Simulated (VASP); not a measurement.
# Lattice of FeCO3 (Siderite) across functionals and dispersion corrections, part 4 of 4

Aim: relax FeCO3 (Siderite) at several levels and hold each cell against experiment. The start is a cell from a database of measured crystal structures.

VASP 6.6.1, plane waves and PAW; the level of theory is named at each step.

So far. Step 3 (Relaxation with PBEsol): It ends at 9.395 Å³/atom, -3.7 % from the start, with -0.06 GPa left. The conventional cell has a = 4.678 and c = 14.873 Å. Step 4 (Relaxation with r2SCAN): It ends at 9.578 Å³/atom, -1.8 % from the start, with -0.07 GPa left. The conventional cell has a = 4.703 and c = 15.002 Å.

**6. Relaxation with BLYP + D3(BJ) (continued)**

Level of this step: BLYP with D3(BJ), spin-polarised from a ferromagnetic start; plane waves and PAW (Fe, C, O) (VASP).

From OUTCAR (step 6):

```text
 Edisp (eV)   -3.43279

 Edisp (eV)   -3.43749

  Total       0.00405     0.00405     0.02171     0.00000     0.00000     0.00000
  in kB       0.06661     0.06661     0.35661     0.00000     0.00000     0.00000
  external pressure =        0.16 kB  Pullay stress =        0.00 kB

 POSITION                                       TOTAL-FORCE (eV/Angst)
 -----------------------------------------------------------------------------------
      0.00000      0.00000      0.00000        -0.000000      0.000000      0.000000
     -0.00000      2.73616      2.50706        -0.000000      0.000000     -0.000000
     -0.00000      0.00000      3.76059        -0.000000     -0.000000     -0.000000
     -0.00000      5.47233      1.25353         0.000000      0.000000     -0.000000
     -1.07024      4.10425      3.76059         0.000152     -0.000000     -0.000000
     -0.64967      1.12527      3.76059        -0.000076      0.000131     -0.000000
      1.71992      2.97898      3.76059        -0.000076     -0.000131      0.000000
      1.07024      1.36808      1.25353        -0.000152     -0.000000      0.000000
      0.64967      4.34706      1.25353         0.000076     -0.000131      0.000000
     -1.71992      2.49335      1.25353         0.000076      0.000131     -0.000000
 -----------------------------------------------------------------------------------
    total drift:                               -0.000000     -0.000000      0.000000

  FREE ENERGIE OF THE ION-ELECTRON SYSTEM (eV)
  ---------------------------------------------------
  free  energy   TOTEN  =       -75.7050029672 eV

  energy  without entropy=      -75.6223227455  energy(sigma->0) =      -75.66366286

 magnetization (x)
# of ion       s       p       d       tot
------------------------------------------
    1        0.013   0.012   3.564   3.588
    2        0.013   0.012   3.564   3.588
    3        0.002   0.019   0.000   0.022
    4        0.002   0.019   0.000   0.022
    5        0.011   0.079   0.000   0.090
    6        0.011   0.079   0.000   0.090
    7        0.011   0.079   0.000   0.090
    8        0.011   0.079   0.000   0.090
    9        0.011   0.079   0.000   0.090
   10        0.011   0.079   0.000   0.090
--------------------------------------------------
tot          0.095   0.534   7.128   7.757

[... 2 parts as in an earlier step ...]

[... 2 further parts left out ...]
[key lines of the parts left out:]
E-fermi :   4.9175
```

Spin moment in the PAW sphere by atom:

```
atom  spin moment in the PAW sphere (μB)
 Fe1                                3.59
 Fe2                                3.59
  C3                                0.02
  C4                                0.02
  O5                                0.09
  O6                                0.09
  O7                                0.09
  O8                                0.09
  O9                                0.09
 O10                                0.09
```

It ends at 9.753 Å³/atom, under 0.05 % from the start, with 0.02 GPa left. The conventional cell has a = 4.739 and c = 15.042 Å.

**7. Relaxation with AM05**

This step: AM05, spin-polarised from a ferromagnetic start; plane waves and PAW (Fe, C, O) (VASP 6.6.1).

AM05 is built from the electron gas and the surface model, and does well on lattice constants.

Input file INCAR:

```
SYSTEM = FeCO3
PREC = Accurate
ENCUT = 560
EDIFF = 1E-06
NELM = 100
ISMEAR = -1
SIGMA = 0.05
LREAL = .FALSE.
ALGO = Normal
GGA = AM
NBANDS = 49
ISPIN = 2
MAGMOM = 3 3 0 0 0 0 0 0 0 0
LASPH = .TRUE.
LMAXMIX = 4
LORBIT = 11
LWAVE = .FALSE.
LCHARG = .FALSE.
KPAR = 8
IBRION = 2
NSW = 60
ISIF = 3
EDIFFG = -0.01
```

Input file POSCAR:

```
FeCO3
1.0
    2.3443500000      4.0605333107      0.0000000000
   -2.3443500000      4.0605333107      0.0000000000
    0.0000000000     -2.7070222071      5.1243333333
Fe C O
2 2 6
Direct
    0.0000000000      0.0000000000      0.0000000000
    0.5000000000      0.5000000000      0.5000000000
    0.2500000000      0.2500000000      0.7500000000
    0.7500000000      0.7500000000      0.2500000000
    0.5243000000      0.9757000000      0.7500000000
    0.2500000000      0.5243000000      0.7500000000
    0.9757000000      0.2500000000      0.7500000000
    0.4757000000      0.0243000000      0.2500000000
    0.7500000000      0.4757000000      0.2500000000
    0.0243000000      0.7500000000      0.2500000000
```

Input file KPOINTS:

```
Automatic mesh
0
Gamma
6 6 6
0 0 0
```

The projector-augmented-wave data sets are Fe, C and O (PBE family, release 64).

The run is started by

```bash
mpirun -np 8 vasp_std
```

Log:

```text
[... set-up lines as in an earlier step ...]
 entering main loop
       N       E                     dE             d eps       ncg     rms          rms(c)
DAV:   1     0.679128328804E+03    0.67913E+03   -0.29098E+04  6296   0.141E+03
DAV:   2     0.654798592770E+00   -0.67847E+03   -0.60912E+03  6703   0.385E+02
DAV:   3    -0.833717081166E+02   -0.84027E+02   -0.78741E+02  7133   0.152E+02
DAV:   4    -0.866797257498E+02   -0.33080E+01   -0.32403E+01  8182   0.312E+01
[...]
DAV:  17    -0.784012186679E+02   -0.13167E-04   -0.20085E-04  9901   0.108E-01    0.243E-02
DAV:  18    -0.784012237642E+02   -0.50963E-05   -0.27713E-05  8131   0.326E-02    0.145E-02
DAV:  19    -0.784012237053E+02    0.58930E-07   -0.73731E-06  8004   0.327E-02
   1 F= -.78401224E+02 E0= -.78350886E+02  d E =-.784012E+02  mag=     7.9999
[... from here on, the cycles between the ionic steps are left out ...]
   2 F= -.78285122E+02 E0= -.78237334E+02  d E =0.116101E+00  mag=     8.0000
   3 F= -.78427205E+02 E0= -.78377516E+02  d E =-.259812E-01  mag=     8.0000
   4 F= -.78452248E+02 E0= -.78404363E+02  d E =-.250434E-01  mag=     8.0000
   5 F= -.78452682E+02 E0= -.78405076E+02  d E =-.254773E-01  mag=     8.0000
   6 F= -.78454311E+02 E0= -.78406675E+02  d E =-.162910E-02  mag=     8.0000
   7 F= -.78455565E+02 E0= -.78407850E+02  d E =-.288296E-02  mag=     8.0000
   8 F= -.78455771E+02 E0= -.78408076E+02  d E =-.308861E-02  mag=     8.0000
[...]
hard stop encountered!  aborting job ...
[...]
soft stop encountered!  aborting job ...
   9 F= -.78456292E+02 E0= -.78408607E+02  d E =-.953700E-01  mag=     8.0000
 deleting file STOPCAR
```

It took 15 min on 8 MPI ranks of AMD EPYC 7571, shared host; peak memory 3.6 GiB.

The run was stopped at its time limit, by a STOPCAR file.

By then 8 ionic steps had been finished.

More ranks or a longer limit would be the way on, or going on from the last geometry.

**8. The cells as a table**

This step: relaxed cells at several levels; plane waves and PAW (VASP 6.6.1).

This step runs nothing: it gathers the runs above.

Lengths are those of the conventional cell; cost is the wall time of each run, as given at its step, times its ranks, without the set-up around it. Results by level, by row:

```
        level  volume (Å³/atom)  change from the start (%)  a (Å)  c (Å)  largest site moment (μB)  cost (core minutes)
          LDA              8.96                       -8.2  4.636  14.44                     3.542                  160
       PBEsol               9.4                       -3.7  4.678  14.87                     3.587                  154
       r2SCAN              9.58                       -1.8  4.703     15                     3.676                  371
BLYP + D3(BJ)              9.75                          0  4.739  15.04                     3.588                  144
```

**9. Results**

| Property | Result |
| --- | --- |
| volume, LDA | 8.957 Å³/atom |
| volume, PBEsol | 9.395 Å³/atom |
| volume, r2SCAN | 9.578 Å³/atom |
| volume, BLYP + D3(BJ) | 9.753 Å³/atom |

For FeCO3 (Siderite) the levels give volumes between 8.957 Å³/atom (LDA) and 9.753 Å³/atom (BLYP + D3(BJ)), a spread of 8.9 %, while the cost of the finished runs spans a factor of 2.6. Against the volume of the start, a cell from experiment, BLYP + D3(BJ) comes nearest (under 0.05 %) and LDA lies farthest (-8.2 %); thermal expansion is in that cell alone. Within 2 % of it: r2SCAN and BLYP + D3(BJ). The costs hold the number of ionic steps as well as the price of the functional. Against the listed lengths the levels give a from -1.1 % to +1.1 % and c from -6.1 % to -2.2 %. Within 0.02 Å all end in space group R-3c; the runs can't lower the symmetry of the start. Only the typed magnetic starts were tried, so the magnetic ground state may differ and with it the other results. Not obtained: r2SCAN + rVV10, because the run hit its time limit. Not obtained: AM05, because the run hit its time limit. Each is a single relaxation on the plane waves of the start cell, so larger changes of volume carry a basis-set error that was not tested here. Zero-point and thermal expansion are not included.

[Lines on the potential files, build, host, timing and source positions are cut from VASP's logs without a mark.]

[Logs are printed without paths, hosts, clocks, repeated set-up lines and the standing remarks that a program may print on its own settings, such as how far it seeks lower states.]

[Hosts, paths, dates, database ids (printed as entryN), source tags and the programs' standing remarks are cut or masked in the printed files.]

[A measured line is paired with the nearest computed mode of its activity, which favours agreement.]

[In band tables of VASP the shares of atoms and orbitals are scaled to a sum of 1 inside the atoms' spheres.]
